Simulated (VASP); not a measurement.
Here is a VASP 6.6.1 calculation.

INCAR

```
SYSTEM = HfZr
  PREC = Accurate
  ENCUT = 520
  EDIFF = 1E-6
  ISMEAR = 0
  SIGMA = 0.1
  LREAL = .FALSE.
  LASPH = .TRUE.
  NELM = 100
  ALGO = Fast
  ISIF = 2
  LWAVE = .FALSE.
  LCHARG = .FALSE.
  GGA = PS
  NBANDS = 54
```

KPOINTS

```
regular mesh
0
G
  12 12 2
  0 0 0
```

POSCAR

```
HfZr
1.0
    3.1602689362      0.0000000000      0.0000000000
   -1.5801344681      2.7368731815      0.0000000000
    0.0000000000      0.0000000000     20.2974818906
Hf Zr
4 4
Direct
    0.6666666667      0.3333333333      0.0245714889
    0.3333333333      0.6666666667      0.1473260753
    0.6666666667      0.3333333333      0.2710474503
    0.3333333333      0.6666666667      0.3938020367
    0.6666666667      0.3333333333      0.5189095025
    0.3333333333      0.6666666667      0.6460445019
    0.6666666667      0.3333333333      0.7723290237
    0.3333333333      0.6666666667      0.8994640231
```

Potentials or basis: VASP PAW PBE potentials, release 64 (Hf_pv, Zr_sv).

Run with:

```bash
$ cat potpaw_PBE.64/Hf_pv/POTCAR potpaw_PBE.64/Zr_sv/POTCAR > POTCAR
$ mpirun -np 1 vasp_std > vasp.out
```

Task: What does it give for the band gap on the k mesh?

Result: None (metal or under the smearing width).

Task: What does it give for the pressure?

Result: 0.3 GPa.

Task: What does it give for the largest force?

Result: 0.018 eV/Å.

Stress tensor (GPa, compression positive):
```
 0.50  0.00  0.00
 0.00  0.50  0.00
 0.00  0.00 -0.20
```

Caveat: the PAW data sets were made with another functional, which shifts forces and pressure a little. Spin-orbit coupling is left out, which matters for the levels of Hf.

Cost: the PBEsol single point behind this (8 atoms in its input) needed 7.6 min (wall time) on one MPI rank of Intel Xeon 6975P-C (Granite Rapids). The host was shared with other jobs, which can slow a run.
